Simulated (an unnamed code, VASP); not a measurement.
## GaSe in two plane-wave programs

Wanted: the spread between two codes on one cell, functional and k mesh. Of the first pair: The structure shown is the start of the unnamed-code relaxation below; VASP solves that cell, so the two are compared at the walk's first step.

Program: the unnamed code. Level of theory: plane waves, with VASP 6.6.1 beside it; revPBE. Results are calculated unless marked as measured.

## Step 1: The starting structure

The cell holds 4 atoms: 2 Se and 2 Ga. Cell: a = 5.790 Å, b = 5.790 Å, c = 29.566 Å, α = 90.0°, β = 90.0°, γ = 141.4°. Vacuum lies along c. The height across the vacuum is the one that the program set for its solve, not the one typed.

## Step 2: unnamed code: relaxation, revPBE

The unnamed code runs on its default PAW (the set named soft_2) files.

The two programs are compared at the cell with which this relaxation starts, whose forces are those of its first step.

input.yaml reads:

```yaml
crystal:
  lattice:
    - [5.7901937662, -4.8e-09, 0.0]
    - [-4.52505658, 3.6125069962, 0.0]
    - [0.0, 0.0, 19.09573799]
  atoms:
    - { symbol: Se, position: [0.59210865, 0.40789135, 0.42451054] }
    - { symbol: Se, position: [0.1745285, 0.8254715, 0.57548946] }
    - { symbol: Ga, position: [0.0, 0.0, 0.49894568] }
    - { symbol: Ga, position: [0.76663715, 0.23336285, 0.50105432] }
  periodic: [true, true, false]
kpoints:
  mp_grid: { grid: [6, 6, 1] }
scf:
  occupations: { method: fermi_dirac, width: 0.05 }
hamiltonian:
  xc: revpbe
output:
  forces: true
  stress: true
relax:
  f_tol: 0.02
  max_steps: 50
  cell: {}
```

Started as:

```bash
$ dft run input.yaml --threads 1 --pin off --max-ram 4096MiB --backend cpu --events-out ev --progress --plain --runs-dir out
```

Numbers of over 12 decimals in the logs are rounded to 6 here.

Output:

```text
Warning: crystal.periodic: the lattice vector that does not repeat stood 0.000° off the slab's normal, 19.096 Å along it as the deck builds it. The run solves the slab on a vector along the normal, 29.566 Å long, with every atom where it was (on the deck's vector they left 16.21 Å outside them, and the widest stretch free of ions among them is 1.42 Å). A fractional position that the run reports is one of the run's ce [...]
crystal.periodic: the lattice vector that does not repeat stood 0.000° off the slab's normal, 19.096 Å along it as the deck builds it. The run solves the slab on a vector along the normal, 29.566 Å long, with every atom where it was (on the deck's vector they left 16.21 Å outside them, and the widest stretch free of ions among them is 1.42 Å). A fractional position that the run reports is one of the run's cell, which [...]
Engine: dft, aarch64-unknown-linux-gnu
Pseudopotentials: kind: paw
Pseudopotential: Se, paw, valence charge 16, recommended cutoff 420 eV (normal), Se.paw
Pseudopotential: Ga, paw, valence charge 13, recommended cutoff 420 eV (normal), Ga.paw
Functional definition: revPBE
  parameter kappa = 1.245
  parameter beta = 0.066725
  exchange = pbe_x(kappa = kappa, mu = beta*pi^2/3)
  correlation = pbe_c(beta = beta)
Crystal: 4 atoms, lattice volume = 618.438 Å³
Basis set: ecut = 420 eV, 12159 PW (Γ), exchange–correlation on 80×80×400 points (8 copies of the dense FFT grid, shifted against one another)
Bands: 35, of which v1, the nominal top of the filled ones, is band 29 counted from 1 (28 counted from 0)
Symmetry: 4 space group operations
Space group: C2/m (ITA 12), of the structure as read, at distance tolerance 8.5e-5 Å
k-points: 13 of 36
Non-local potential: Se, projectors of the file, l = 0: 2, l = 1: 2, l = 2: 3, l = 3: 1
Non-local potential: Ga, projectors of the file, l = 0: 2, l = 1: 2, l = 2: 3, l = 3: 1
PAW form: soft (Blöchl's): semilocal exchange-correlation on the pseudo side does not see the compensation charge
PAW frozen core: Se, regenerated for the run's functional, and the local potential with it (the file was generated under x = pbe(κ = 0.804, μ = 0.219515), c = pbe(β = 0.066725))
PAW frozen core: Ga, regenerated for the run's functional, and the local potential with it (the file was generated under x = pbe(κ = 0.804, μ = 0.219515), c = pbe(β = 0.066725))
PAW one-centre angular grid: Se, 590 points (default); XC on 64 Gauss nodes
PAW one-centre angular grid: Ga, 590 points (default); XC on 64 Gauss nodes
Initial density: superposition of atomic densities (neutral atoms: chi_scale 0, normalization atom), corrected by the library's trained network
Initial wavefunctions: pseudopotential atomic-orbital guess
[...]
SCF iter   3: F=—  HF=-18523.142615 eV  |F-HF|=—  |Δ(HF+E_count)|=   3.54e-4  Δρ=1.14e-4  dr2=7.70e-5  ethr=6.23e-6  ⟨swp⟩=2.3  Hψ=855  notcnv=0
SCF iter   4: F=—  HF=-18523.142532 eV  |F-HF|=—  |Δ(HF+E_count)|=   8.26e-5  Δρ=5.59e-5  dr2=1.65e-5  ethr=1.33e-7  ⟨swp⟩=2.7  Hψ=928  notcnv=0
SCF iter   5: F=—  HF=-18523.142539 eV  |F-HF|=—  |Δ(HF+E_count)|=   6.50e-6  Δρ=1.89e-5  dr2=4.99e-6  ethr=2.85e-8  ⟨swp⟩=2.3  Hψ=707  notcnv=0
SCF iter   6: F=-18523.142538 eV  HF=-18523.142538 eV  |F-HF|=1.20e-7  |Δ(HF+E_count)|=   8.43e-7  Δρ=5.49e-6  dr2=3.03e-7  ethr=6.90e-10  ⟨swp⟩=4.8  Hψ=2742  notcnv=0
SCF 4 converged in 6 iterations: F = -18523.142538 eV  dr2 = 3.03e-7
relax step   4: F+E_penalty+E_count = -18523.14253802 eV  Δ(F+E_penalty+E_count) = -2.336e-2 eV  max|allowed force component| = 2.462e-1 eV/Å  Δτ_max = 0.0799 Å  P = +0.176 N/m  Ω = 572.603 Å³  energy of the carried Pulay correction = +1.344e-3 eV  fix = [c, alpha, beta]  reactions: c +0.000 N/m; alpha +0.000, beta -0.000 N/m/rad  (6 SCF iters, dr2 threshold 4.00e-7 eV, accepted)
[...]
relax step   5: F+E_penalty+E_count = -18523.15275155 eV  Δ(F+E_penalty+E_count) = -1.021e-2 eV  max|allowed force component| = 3.550e-2 eV/Å  Δτ_max = 0.0301 Å  P = -0.006 N/m  Ω = 575.850 Å³  energy of the carried Pulay correction = +1.246e-3 eV  fix = [c, alpha, beta]  reactions: c +0.000 N/m; alpha +0.000, beta -0.000 N/m/rad  (6 SCF iters, dr2 threshold 4.00e-7 eV, accepted)
[...]
relax step   6: F+E_penalty+E_count = -18523.15301076 eV  Δ(F+E_penalty+E_count) = -2.592e-4 eV  max|allowed force component| = 4.597e-3 eV/Å  Δτ_max = 0.0067 Å  P = -0.013 N/m  Ω = 575.906 Å³  energy of the carried Pulay correction = +1.244e-3 eV  fix = [c, alpha, beta]  reactions: c -0.000 N/m; alpha -0.000, beta +0.000 N/m/rad  (5 SCF iters, dr2 threshold 7.88e-8 eV, accepted)
[...]
relax step   7: F+E_penalty+E_count = -18523.15177632 eV  Δ(F+E_penalty+E_count) = +1.234e-3 eV  max|allowed force component| = 4.572e-3 eV/Å  Δτ_max = 0.0000 Å  P = -0.013 N/m  Ω = 575.906 Å³  fix = [c, alpha, beta]  reactions: c -0.000 N/m; alpha -0.000, beta +0.000 N/m/rad  stress off target by 1.49e-2 N/m on what of the cell is left free  SCF on the basis re-selected at this cell (its energy is not comparable with the rows above)  (8 SCF iters)
basis re-selected at this cell: Δ(F+E_penalty+E_count) = +1.234e-3 eV, ΔP = -0.001 N/m vs the last step (what re-selecting the basis moved, of the pressure what is left beyond the Pulay correction that the steps carried, after the strain that the cell walked since its last selection, with what the two solves' SCF thresholds leave and, on support functions, any second-order correction that the steps lacked; it is no m [...]
SCF converged after 8 iterations
Free energy (F): -18523.151776 eV
Harris-Foulkes:  -18523.151776 eV  (|F-HF|=2.61e-8)
Internal energy: -18523.151776 eV  (E = F + TS)
E sigma→0 (E₀):  -18523.151776 eV
Entropy (-TS):   -0.000000 eV (-0.000 meV/atom)
Fermi energy:    -4.514965 eV
--- Per-component energies (eV) ---
  E_band       = -1628.249761
  E_kinetic    = 464.780794
  E_local      = -102255.485182  (includes V_loc(G=0)·N_el)
  E_nonlocal   = -344.471540
  E_hartree    = 50598.416158
  E_xc         = -345.176121
  E_vxc        = -309.197361  (∫ρ·V_xc dr)
  E_paw        = -7816.216598  (= ΣΔE_a)
  E_vpaw       = -380.707265  (= ΣTr[D̂ρ^β])
  E_aug_tail   = -0.001393  (compensation charges beyond the density's cutoff)
  E_ewald      = 41175.575703
  E_core_change = -0.573597  (= ΣΔE_core)
  E_smearing   = -0.000000  (= −TS)
  E_closure    = 0.000000  (closes the sum)
  Σ components = -18523.151776   (vs F -18523.151776, Δ=0.00e0)
--- Forces (eV/Å), atoms counted from 1 ---
  atom   1  Se    -0.00080602     0.00028227     0.00457227
  atom   2  Se     0.00080602    -0.00028227    -0.00457227
  atom   3  Ga     0.00119548    -0.00041867     0.00090212
  atom   4  Ga    -0.00119548     0.00041867    -0.00090212
  max |Σ_I F_I| component: 0.00e0 eV/Å
--- 2D stress c σ (N/m, compression-positive) ---
       -0.012327      -0.000912      -0.000000
       -0.000912      -0.014612       0.000000
       -0.000000       0.000000      -0.000000
  P = ½ c Tr σ = -0.0135 N/m
--- Relaxed structure (6 steps of the walk, 6 accepted, 1 SCFs on fresh bases) ---
  F+E_penalty+E_count = -18523.15177632 eV   max|allowed force component| = 4.572e-3 eV/Å   (the final SCF, on the basis selected at the relaxed cell)
  cell:  # Å, volume = 575.9057 Å³
    - [5.389640, 0.162857, 0]
    - [-4.110416, 3.489875, 0]
    - [0, 0, 29.566108]
  atoms:
    - { symbol: Se, position: [0.595262, 0.404738, 0.268395] }
    - { symbol: Se, position: [0.171375, 0.828625, 0.377471] }
    - { symbol: Ga, position: [0.00327416, -0.00327416, 0.312929] }
    - { symbol: Ga, position: [0.763363, 0.236637, 0.332936] }
```

Elapsed: 2.1 min, on 1 thread of Arm Neoverse V1, shared host; peak memory 0.79 GiB.

## Step 3: VASP: single point, revPBE, start cell, pair 1

The same cell, functional, mesh and smearing now go to VASP, with its own data sets.

Lines of VASP's logs that name or quote its potential files are left out.

INCAR reads:

```
SYSTEM = GaSe
PREC = Accurate
ENCUT = 400
EDIFF = 1E-06
NELM = 120
ISMEAR = -1
SIGMA = 0.05
LREAL = .FALSE.
ALGO = Normal
GGA = RE
NBANDS = 25
LORBIT = 11
LWAVE = .FALSE.
LCHARG = .FALSE.
ISIF = 2
LDIPOL = .TRUE.
IDIPOL = 3
DIPOL = 0.5 0.5 0.323
LVHAR = .TRUE.
LASPH = .TRUE.
GGA_COMPAT = .FALSE.
EFERMI = MIDGAP
NELMDL = -8
```

POSCAR reads:

```
GaSe
1.0
    5.7901940000      0.0000000000      0.0000000000
   -4.5250570000      3.6125070000      0.0000000000
    0.0000000000      0.0000000000     29.5661080000
Se Ga
2 2
Direct
    0.5921085133      0.4078912511      0.2741768379
    0.1745287162      0.8254716185      0.3716889622
    0.0000000000      0.0000000000      0.3222519515
    0.7666372295      0.2333628696      0.3236138487
```

KPOINTS reads:

```
Automatic mesh
0
Gamma
6 6 1
0 0 0
```

PAW data sets: Se and Ga_d (PBE family, release 64).

Started as:

```bash
$ mpirun -np 1 vasp_std
```

Output:

```text
[banner, memory and clock lines left out]
running    1 mpi-ranks, on    1 nodes
 distrk:  each k-point on    1 cores,    1 groups
 distr:  one band on    1 cores,    1 groups

 POSCAR found type information on POSCAR SeGa
 POSCAR found :  2 types and       4 ions
|                                                                             |
|               ----> ADVICE to this user running VASP <----                  |
|                                                                             |
|     You enforced a specific xc type in the INCAR file but a different       |
|     [... a line on the potential file left out ...]
|     I HOPE YOU KNOW WHAT YOU ARE DOING!                                     |
|                                                                             |

 LDA part: xc-table for (Slater+PW92), standard interpolation
 POSCAR, INCAR and KPOINTS ok, starting setup
 FFT: planning ... GRIDC
 FFT: planning ... GRID_SOFT
 FFT: planning ... GRID
 WAVECAR not read
 entering main loop
       N       E                     dE             d eps       ncg     rms          rms(c)
DAV:   1     0.198529300425E+03    0.19853E+03   -0.13604E+04   866   0.939E+02
DAV:   2     0.125156982694E+02   -0.18601E+03   -0.18259E+03   852   0.212E+02
DAV:   3    -0.130995726919E+02   -0.25615E+02   -0.25229E+02   889   0.796E+01
DAV:   4    -0.140090116444E+02   -0.90944E+00   -0.90785E+00   940   0.162E+01
DAV:   5    -0.140197421793E+02   -0.10731E-01   -0.10722E-01   908   0.187E+00
DAV:   6    -0.140200350743E+02   -0.29289E-03   -0.29288E-03   932   0.327E-01
DAV:   7    -0.140200387364E+02   -0.36622E-05   -0.36620E-05   924   0.336E-02
DAV:   8    -0.140200388722E+02   -0.13572E-06   -0.13567E-06   716   0.675E-03    0.512E+00
DAV:   9    -0.136088925526E+02    0.41115E+00   -0.87038E-01   953   0.147E+01    0.317E+00
DAV:  10    -0.135676559370E+02    0.41237E-01   -0.48972E-01   851   0.454E+00    0.818E-01
DAV:  11    -0.135685343153E+02   -0.87838E-03   -0.86706E-02   876   0.338E+00    0.295E-01
DAV:  12    -0.135701230648E+02   -0.15887E-02   -0.10806E-02   836   0.114E+00    0.154E-01
DAV:  13    -0.135701990407E+02   -0.75976E-04   -0.11357E-03   924   0.270E-01    0.695E-02
DAV:  14    -0.135695863082E+02    0.61273E-03   -0.12031E-03   836   0.163E-01    0.282E-02
[...]
DAV:  19    -0.135698551199E+02   -0.79821E-04   -0.83873E-06   701   0.132E-02    0.248E-03
DAV:  20    -0.135698951971E+02   -0.40077E-04   -0.36342E-06   681   0.657E-03    0.247E-03
DAV:  21    -0.135699035779E+02   -0.83807E-05   -0.31115E-07   620   0.462E-03    0.113E-03
DAV:  22    -0.135699150934E+02   -0.11516E-04   -0.41747E-07   544   0.252E-03    0.307E-04
DAV:  23    -0.135699189780E+02   -0.38846E-05   -0.97804E-08   620   0.211E-03    0.374E-04
DAV:  24    -0.135699219298E+02   -0.29518E-05   -0.46347E-08   579   0.136E-03    0.203E-04
DAV:  25    -0.135699231935E+02   -0.12637E-05   -0.28166E-08   587   0.744E-04    0.734E-05
DAV:  26    -0.135699239032E+02   -0.70970E-06   -0.52272E-09   594   0.427E-04
   1 F= -.13569924E+02 E0= -.13569924E+02  d E =-.837361E-09
```

[end of part 1 of 2]

[Lines on the potential files, build, host, timing and source positions are cut from VASP's logs without a mark.]

[Logs are printed without paths, hosts, clocks, repeated set-up lines and the standing remarks that a program may print on its own settings, such as how far it seeks lower states.]

[Hosts, paths, dates, database ids (printed as entryN), source tags and the programs' standing remarks are cut or masked in the printed files.]

[VASP runs that did not converge can be left out without a line of their own.]
